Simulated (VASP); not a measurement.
# MoW3Se8 (P-6m2) in VASP: single point with PBE

Aim: the single point of MoW3Se8 with PBE.

Everything below comes from runs of VASP 6.6.1. Logs are shortened: lines on timing, memory, paths and dates and some standing lists are left out, and cuts for length are marked.

### 1 The cell of the first run

Symmetry: P-6m2, No. 187, hexagonal system. The conventional cell has a = 3.325 Å, b = 3.325 Å, c = 29.196 Å, α = 90.00°, β = 90.00°, γ = 120.00°. Mo (site symmetry -6m2) has 6 Se at 2.54 Å and 6 Mo at 3.33 Å within 3.4 Å. W (site symmetry 3m) has 6 Se at 2.55 Å and 6 W at 3.33 Å within 3.4 Å. Within 3.4 Å of W (site symmetry -6m2) lie 6 Se at 2.55 Å and 6 W at 3.33 Å. Within 3.4 Å of Se (site symmetry 3m) lie 3 W at 2.55 Å and 7 Se at 3.33 to 3.35 Å. Within 3.4 Å of Se (site symmetry 3m) lie 3 W at 2.55 Å and 7 Se at 3.33 to 3.35 Å. Se (site symmetry 3m) has 3 W at 2.55 Å and 7 Se at 3.33 to 3.35 Å within 3.4 Å. Se (site symmetry 3m) has 3 Mo at 2.54 Å and 7 Se at 3.33 Å within 3.4 Å.

### 2 Single point, PBE, collinear spin

Contents of INCAR:

```
SYSTEM = MoW3Se8
  PREC = Accurate
  ENCUT = 500
  EDIFF = 1E-6
  ISMEAR = 0
  SIGMA = 0.1
  LREAL = .FALSE.
  LASPH = .TRUE.
  NELM = 200
  ALGO = Normal
  ISIF = 2
  LWAVE = .FALSE.
  LCHARG = .TRUE.
  ISPIN = 2
  MAGMOM = 1 0 0 0 0 0 0 0 0 0 0 0
  LORBIT = 11
  LMAXMIX = 4
  GGA = PE
  LELF = .TRUE.
  LVHAR = .TRUE.
  NBANDS = 68
  GGA_COMPAT = .FALSE.
```

Contents of KPOINTS:

```
regular mesh
0
G
  6 6 1
  0 0 0
```

Contents of POSCAR:

```
MoW3Se8
1.0
    3.3254308846      0.0000000000      0.0000000000
   -1.6627154423      2.8799076246      0.0000000000
    0.0000000000      0.0000000000     29.1961009546
Mo W Se
1 3 8
Direct
    0.3333333333      0.6666666667      0.5000000000
    0.6666666667      0.3333333333      0.2499899004
    0.6666666667      0.3333333333      0.7500100996
    0.3333333333      0.6666666667      0.0000000000
    0.3333333333      0.6666666667      0.3073385009
    0.3333333333      0.6666666667      0.8073618669
    0.6666666667      0.3333333333      0.0573528039
    0.6666666667      0.3333333333      0.5570778898
    0.3333333333      0.6666666667      0.1926381331
    0.3333333333      0.6666666667      0.6926614991
    0.6666666667      0.3333333333      0.9426471961
    0.6666666667      0.3333333333      0.4429221102
```

Potentials or basis: VASP PAW PBE potentials, release 64 (Mo_sv, W_sv, Se).

Run with:

```sh
$ cat potpaw_PBE.64/Mo_sv/POTCAR potpaw_PBE.64/W_sv/POTCAR potpaw_PBE.64/Se/POTCAR > POTCAR
$ mpirun -np 1 vasp_std > vasp.out
```

OUTCAR:

```text
SYSTEM = MoW3Se8
   PREC = Accurate
   ENCUT = 500
   EDIFF = 1E-6
   ISMEAR = 0
   LREAL = .FALSE.
   LASPH = .TRUE.
   NELM = 200
   ISIF = 2
   ISPIN = 2
   LORBIT = 11
   GGA = PE

 ion  position               nearest neighbor table
   1  0.333  0.667  0.500-   8 2.54  12 2.54   8 2.54  12 2.54   8 2.54  12 2.54
   2  0.667  0.333  0.250-   5 2.55   5 2.55   5 2.55   9 2.55   9 2.55   9 2.55
   3  0.667  0.333  0.750-  10 2.55  10 2.55  10 2.55   6 2.55   6 2.55   6 2.55
   4  0.333  0.667  0.000-   7 2.55  11 2.55   7 2.55  11 2.55   7 2.55  11 2.55
   5  0.333  0.667  0.307-   2 2.55   2 2.55   2 2.55
   6  0.333  0.667  0.807-   3 2.55   3 2.55   3 2.55
   7  0.667  0.333  0.057-   4 2.55   4 2.55   4 2.55
   8  0.667  0.333  0.557-   1 2.54   1 2.54   1 2.54
   9  0.333  0.667  0.193-   2 2.55   2 2.55   2 2.55
  10  0.333  0.667  0.693-   3 2.55   3 2.55   3 2.55
  11  0.667  0.333  0.943-   4 2.55   4 2.55   4 2.55
  12  0.667  0.333  0.443-   1 2.54   1 2.54   1 2.54

  LATTYP: Found a hexagonal cell.
 ALAT       =     3.3254308846
 C/A-ratio  =     8.7796444935

  Lattice vectors:

 A1 = (   3.3254308846,   0.0000000000,   0.0000000000)
 A2 = (  -1.6627154423,   2.8799076246,   0.0000000000)
 A3 = (   0.0000000000,   0.0000000000,  29.1961009546)

Analysis of symmetry for initial positions (statically):
=====================================================================
 Subroutine PRICEL returns:
 Original cell was already a primitive cell.

 Routine SETGRP: Setting up the symmetry group for a
 hexagonal supercell.

 Subroutine GETGRP returns: Found 12 space group operations
 (whereof 12 operations were pure point group operations)
 out of a pool of 24 trial point group operations.

The static configuration has the point symmetry D_3h.

Analysis of symmetry for dynamics (positions and initial velocities):
=====================================================================
 Subroutine PRICEL returns:
 Original cell was already a primitive cell.

 Routine SETGRP: Setting up the symmetry group for a
 hexagonal supercell.

 Subroutine GETGRP returns: Found 12 space group operations
 (whereof 12 operations were pure point group operations)
 out of a pool of 24 trial point group operations.

The dynamic configuration has the point symmetry D_3h.

Analysis of structural, dynamic, and magnetic symmetry:
=====================================================================
 Subroutine PRICEL returns:
 Original cell was already a primitive cell.

 Routine SETGRP: Setting up the symmetry group for a
 hexagonal supercell.

 Subroutine GETGRP returns: Found 12 space group operations
 (whereof 12 operations were pure point group operations)
 out of a pool of 24 trial point group operations.

The overall configuration has the point symmetry D_3h.

 Subroutine INISYM returns: Found 12 space group operations
 (whereof 12 operations are pure point group operations),
 and found     1 'primitive' translations

----------------------------------------------------------------------------------------

                                     Primitive cell

  volume of cell :     279.6091

  direct lattice vectors                    reciprocal lattice vectors
     3.325430885  0.000000000  0.000000000     0.300712911  0.173616680  0.000000000
    -1.662715442  2.879907625  0.000000000     0.000000000  0.347233360  0.000000000
     0.000000000  0.000000000 29.196100955     0.000000000  0.000000000  0.034251149

  length of vectors
     3.325430885  3.325430885 29.196100955     0.347233360  0.347233360  0.034251149

  position of ions in fractional coordinates (direct lattice)
     0.333333333  0.666666667  0.500000000
     0.666666667  0.333333333  0.249989900
     0.666666667  0.333333333  0.750010100
     0.333333333  0.666666667  0.000000000
     0.333333333  0.666666667  0.307338501
     0.333333333  0.666666667  0.807361867
     0.666666667  0.333333333  0.057352804
     0.666666667  0.333333333  0.557077890
     0.333333333  0.666666667  0.192638133
     0.333333333  0.666666667  0.692661499
     0.666666667  0.333333333  0.942647196
     0.666666667  0.333333333  0.442922110

  ion indices of the primitive-cell ions
   primitive index   ion index
                 1           1
                 2           2
                 3           3
                 4           4
                 5           5
                 6           6
                 7           7
                 8           8
                 9           9
                10          10
                11          11
                12          12

----------------------------------------------------------------------------------------

 KPOINTS: regular mesh

Automatic generation of k-mesh.
 Grid dimensions read from file:
 generate k-points for:    6    6    1

 Generating k-lattice:

  Cartesian coordinates                     Fractional coordinates (reciprocal lattice)
     0.050118818  0.028936113  0.000000000     0.166666667  0.000000000  0.000000000
     0.000000000  0.057872227  0.000000000     0.000000000  0.166666667  0.000000000
     0.000000000  0.000000000  0.034251149     0.000000000  0.000000000  1.000000000

  Length of vectors
     0.057872227  0.057872227  0.034251149

  Shift w.r.t. Gamma in fractional coordinates (k-lattice)
     0.000000000  0.000000000  0.000000000

 Subroutine IBZKPT returns following result:
 ===========================================

 Found      7 irreducible k-points:

 Following reciprocal coordinates:
            Coordinates               Weight
  0.000000  0.000000  0.000000      1.000000
  0.166667 -0.000000  0.000000      6.000000
  0.333333  0.000000  0.000000      6.000000
  0.500000 -0.000000  0.000000      3.000000
  0.166667  0.166667  0.000000      6.000000
  0.333333  0.166667  0.000000     12.000000
  0.333333  0.333333  0.000000      2.000000
   k-points           NKPTS =      7   k-points in BZ     NKDIM =      7   number of bands    NBANDS=     68
   number of dos      NEDOS =    301   number of ions     NIONS =     12
   total plane-waves  NPLWV = 124416
   dimension x,y,z NGX =    24 NGY =   24 NGZ =  216
   dimension x,y,z NGXF=    48 NGYF=   48 NGZF=  432
   ions per type =               1   3   8
   NGX,Y,Z   is equivalent  to a cutoff of  12.00, 12.00, 12.30 a.u.
   NGXF,Y,Z  is equivalent  to a cutoff of  24.00, 24.00, 24.60 a.u.
 SYSTEM =  MoW3Se8
   PREC   = accura    normal or accurate (medium, high low for compatibility)
   ISTART =      0    job   : 0-new  1-cont  2-samecut
   ICHARG =      2    charge: 1-file 2-atom 10-const
   ISPIN  =      2    spin polarized calculation?
   LNONCOLLINEAR =      F non collinear calculations
   LSORBIT =      F    spin-orbit coupling
   LASPH  =      T    aspherical Exc in radial PAW
   ENCUT  =  500.0 eV  36.75 Ry    6.06 a.u.   6.06  6.06 53.23*2*pi/ulx,y,z
   NELM   =    200;   NELMIN=  2; NELMDL= -5     # of ELM steps
   EDIFF  = 0.1E-05   stopping-criterion for ELM
   LREAL  =      F    real-space projection
   EDIFFG = 0.1E-04   stopping-criterion for IOM
   NSW    =      0    number of steps for IOM
   IBRION =     -1    ionic relax: 0-MD 1-quasi-New 2-CG
   NFREE  =      0    steps in history (QN), initial steepest desc. (CG)
   ISIF   =      2    stress and relaxation
   ISYM   =      2    0-nonsym 1-usesym 2-fastsym
   POTIM  = 0.5000    time-step for ionic-motion
   TEBEG  =    0.0;   TEEND  =   0.0 temperature during run
   PSTRESS=    0.0 pullay stress
   NELECT =     104.0000    total number of electrons
   NUPDOWN=      -1.0000    fix difference up-down
   EMIN   =  10.00;   EMAX   =-10.00  energy-range for DOS
   EFERMI =   0.00;   METHOD = LEGACY
   ISMEAR =     0;   SIGMA  =   0.10  broadening in eV -4-tet -1-fermi 0-gaus
   EFERMI_NEDOS =   21; number of points for ismear=-14 and -15
   IALGO  =     38    algorithm
   IMIX   =      4    mixing-type and parameters
     AMIX     =   0.40;   BMIX     =  1.00
     AMIX_MAG =   1.60;   BMIX_MAG =  1.00
  volume/ion in A,a.u.               =      23.30       157.24
  Fermi-wavevector in a.u.,A,eV,Ry     =   1.177341  2.224851 18.859459  1.386131
  Thomas-Fermi vector in A             =   2.313689
   LORBIT       =     11    0 simple, 1 ext, 2 COOP (PROOUT), +10 PAW based schemes
   GGA     = PE    functional components
   LHFCALC =     F    Hartree Fock is set to
   AEXX    =    0.0000 exact exchange contribution
   IVDW    =     0    specifies the selected vdW correction
   LEPSILON=     F    determine dielectric tensor
   LRPA    =     F    only Hartree local field effects (RPA)
 spin polarized calculation
 Gauss-broadening in eV      SIGMA  =   0.10
  energy-cutoff  :      500.00
  volume of cell :      279.61
 maximum number of plane-waves:      7170
   NGX = 13   NGY = 13   NGZ =107

 number of electron     103.9999997 magnetization       0.0003770

 Free energy of the ion-electron system (eV)
  ---------------------------------------------------
  ext. energy  EPLUGINS =         0.00000000
  ---------------------------------------------------
  free energy    TOTEN  =       -84.86332328 eV

  energy without entropy =      -84.86332328  energy(sigma->0) =      -84.86332328

 E-fermi :   5.2611     XC(G=0):  -9.7932

 val. band max:        4.6012006760   @ k =   0.3333   0.3333   0.0000
 cond. band min:       5.7894919892   @ k =   0.3333   0.3333   0.0000
 fundamental gap:      1.1882913132
 Fermi energy:         5.2610513789

 spin component 1

 k-point     1 :       0.0000    0.0000    0.0000
  band No.  band energies     occupation
      1     -69.5039      1.00000
      2     -69.5038      1.00000
      3     -69.5038      1.00000
      4     -56.4824      1.00000
      5     -33.7234      1.00000
      6     -33.7233      1.00000
[... 458 lines left out ...]
     63       7.9947      0.00000
     64       8.0069      0.00000
 Fermi energy:         5.2610513789

 spin component 2

 k-point     1 :       0.0000    0.0000    0.0000
  band No.  band energies     occupation
      1     -69.5039      1.00000
      2     -69.5038      1.00000
      3     -69.5038      1.00000
      4     -56.4824      1.00000
      5     -33.7234      1.00000
      6     -33.7234      1.00000
[... 458 lines left out ...]
     63       7.9948      0.00000
     64       8.0068      0.00000
 [bands above 64 left out]

------------------------ aborting loop because EDIFF is reached ----------------------------------------

  FORCE on cell =-STRESS in cart. coord.  units (eV):
  Direction    XX          YY          ZZ          XY          YZ          ZX
  --------------------------------------------------------------------------------------
  -------------------------------------------------------------------------------------
  Total        0.0959707      0.0959707      1.1095045      0.0000000      0.0000000      0.0000000
  in kB        0.5499181      0.5499181      6.3575284      0.0000000      0.0000000      0.0000000
  external PRESSURE =       2.4857882 kB  Pullay stress =       0.0000000 kB

 VOLUME and BASIS-vectors are now :
 -----------------------------------------------------------------------------
  energy-cutoff  :      500.00
  volume of cell :      279.61
      direct lattice vectors                 reciprocal lattice vectors
     3.325430885  0.000000000  0.000000000     0.300712911  0.173616680  0.000000000
    -1.662715442  2.879907625  0.000000000     0.000000000  0.347233360  0.000000000
     0.000000000  0.000000000 29.196100955     0.000000000  0.000000000  0.034251149

 POSITION                                       TOTAL-FORCE (eV/Angst)
 -----------------------------------------------------------------------------------
     -0.00000      1.91994     14.59805        -0.000000      0.000000      0.000000
      1.66272      0.95997      7.29873         0.000000     -0.000000     -0.001200
      1.66272      0.95997     21.89737         0.000000     -0.000000      0.001200
     -0.00000      1.91994      0.00000         0.000000      0.000000      0.000000
     -0.00000      1.91994      8.97309         0.000000      0.000000      0.081041
     -0.00000      1.91994     23.57182        -0.000000     -0.000000      0.078860
      1.66272      0.95997      1.67448         0.000000      0.000000      0.078140
      1.66272      0.95997     16.26450        -0.000000      0.000000      0.044862
     -0.00000      1.91994      5.62428        -0.000000      0.000000     -0.078860
     -0.00000      1.91994     20.22302         0.000000     -0.000000     -0.081041
      1.66272      0.95997     27.52162         0.000000      0.000000     -0.078140
      1.66272      0.95997     12.93160        -0.000000     -0.000000     -0.044862
 -----------------------------------------------------------------------------------
    total drift:                                0.000000     -0.000000      0.000000

  FREE ENERGIE OF THE ION-ELECTRON SYSTEM (eV)
  ---------------------------------------------------
  free  energy   TOTEN  =       -84.8633232779 eV

  energy  without entropy=      -84.8633232779  energy(sigma->0) =      -84.86332328

 total charge

# of ion       s       p       d       tot
------------------------------------------
    1        2.269   6.178   3.920  12.367
    2        2.307   6.269   3.352  11.927
    3        2.307   6.269   3.352  11.927
    4        2.307   6.269   3.352  11.927
    5        1.474   2.346   0.066   3.886
    6        1.474   2.346   0.066   3.886
    7        1.474   2.346   0.066   3.886
    8        1.477   2.323   0.060   3.860
    9        1.474   2.346   0.066   3.886
   10        1.474   2.346   0.066   3.886
   11        1.474   2.346   0.066   3.886
   12        1.477   2.323   0.060   3.860
--------------------------------------------------
tot         20.987  43.707  14.492  79.186

 magnetization (x)

# of ion       s       p       d       tot
------------------------------------------
    1       -0.000   0.000  -0.000  -0.000
    2       -0.000  -0.000  -0.000  -0.000
    3       -0.000  -0.000  -0.000  -0.000
    4       -0.000   0.000  -0.000  -0.000
    5        0.000   0.000  -0.000   0.000
    6        0.000   0.000  -0.000   0.000
    7       -0.000  -0.000   0.000  -0.000
    8       -0.000  -0.000   0.000  -0.000
    9        0.000   0.000  -0.000   0.000
   10        0.000   0.000  -0.000   0.000
   11       -0.000  -0.000   0.000  -0.000
   12       -0.000  -0.000   0.000  -0.000
--------------------------------------------------
tot         -0.000   0.000  -0.000  -0.000
```

It took 15 min on 1 thread of Intel Xeon 8259CL, shared host; peak memory 0.56 GiB.

Results:

```
Free energy                                           : -84.8633 eV
Pressure                                              : 0.2 GPa
Largest force                                         : 0.081 eV/Å
Band gap on the k mesh                                : 1.19 eV
Net moment                                            : 0.00 μB per cell
Valence electrons inside the program's atomic spheres : Mo 12.37; W 11.93; Se 3.89, 3.86 (each value once)
```

Forces in eV/Å, atoms in the order of the input:
```
Mo   0.000  0.000  0.000
W    0.000  0.000 -0.001
W    0.000  0.000  0.001
W    0.000  0.000  0.000
Se   0.000  0.000  0.081
Se   0.000  0.000  0.079
Se   0.000  0.000  0.078
Se   0.000  0.000  0.045
Se   0.000  0.000 -0.079
Se   0.000  0.000 -0.081
Se   0.000  0.000 -0.078
Se   0.000  0.000 -0.045
```

Caveat: spin-orbit coupling is left out, which moves the levels of the heavy elements; an odd mesh through Γ misses points on the zone boundary, where band edges can lie; this functional lacks dispersion, which binds the layers, so the pressure and a relaxed spacing across them are unreliable.
